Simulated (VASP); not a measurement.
Wanted: the native input for a VASP 6.6.1 run.

- Task: single point
- Functional: PBE
- Potentials or basis: VASP PAW PBE potentials, release 64 (Cs_sv, Ca_sv, H)
- Cutoff: 520 eV
- k mesh: 6 × 6 × 6
- Occupations: gaussian, width 0.05 eV
- Spin: no spin polarisation
- Dipole correction: no
- Further INCAR settings: ALGO = Normal; EDIFF = 1e-07; NBANDS = 19

The structure of CsCaH3 lies in POSCAR:

```
CsCaH3
1.0
    4.6211860000      0.0000000000      0.0000000000
    0.0000000000      4.6211860000      0.0000000000
    0.0000000000      0.0000000000      4.6211860000
Cs Ca H
1 1 3
Direct
    0.0000000000      0.0000000000      0.0000000000
    0.5000000000      0.5000000000      0.5946726663
    0.5000000000      0.0000000000      0.5000000000
    0.0000000000      0.5000000000      0.5000000000
    0.5000000000      0.5000000000      0.0000000000
```

The cell comes from a database or a generator and needn't be the stable form of this composition.

The cell isn't the ideal one: all Ca atoms moved +0.438 Å, as atom 2 along Cartesian [0 0 1].

The input as run:

INCAR

```
SYSTEM = CsCaH3
  PREC = Accurate
  ENCUT = 520
  EDIFF = 1E-7
  ISMEAR = 0
  SIGMA = 0.05
  LREAL = .FALSE.
  LASPH = .TRUE.
  NELM = 100
  ALGO = Normal
  ISIF = 2
  LWAVE = .FALSE.
  LCHARG = .FALSE.
  GGA = PE
  NBANDS = 19
```

KPOINTS

```
regular mesh
0
G
  6 6 6
  0 0 0
```

Potentials or basis: VASP PAW PBE potentials, release 64 (Cs_sv, Ca_sv, H).

The run is started by

```bash
$ cat potpaw_PBE.64/Cs_sv/POTCAR potpaw_PBE.64/Ca_sv/POTCAR potpaw_PBE.64/H/POTCAR > POTCAR
$ mpirun -np 1 vasp_std > vasp.out
```

Results of the run:

The pressure is 1.4 GPa. The largest force is 2.717 eV/Å and the band gap on the k mesh is 3.15 eV, indirect (least direct gap 3.16 eV).

Caveat: spin-orbit coupling is left out, which moves the levels of the heavy elements; forces of over 1 eV/Å show positions far from the minimum, so gaps and moduli don't describe the material at rest.

It took 42 s on 1 thread of Intel(R) Xeon(R) Platinum 8559C (Emerald Rapids), with other jobs on the host, peak memory 0.25 GiB.
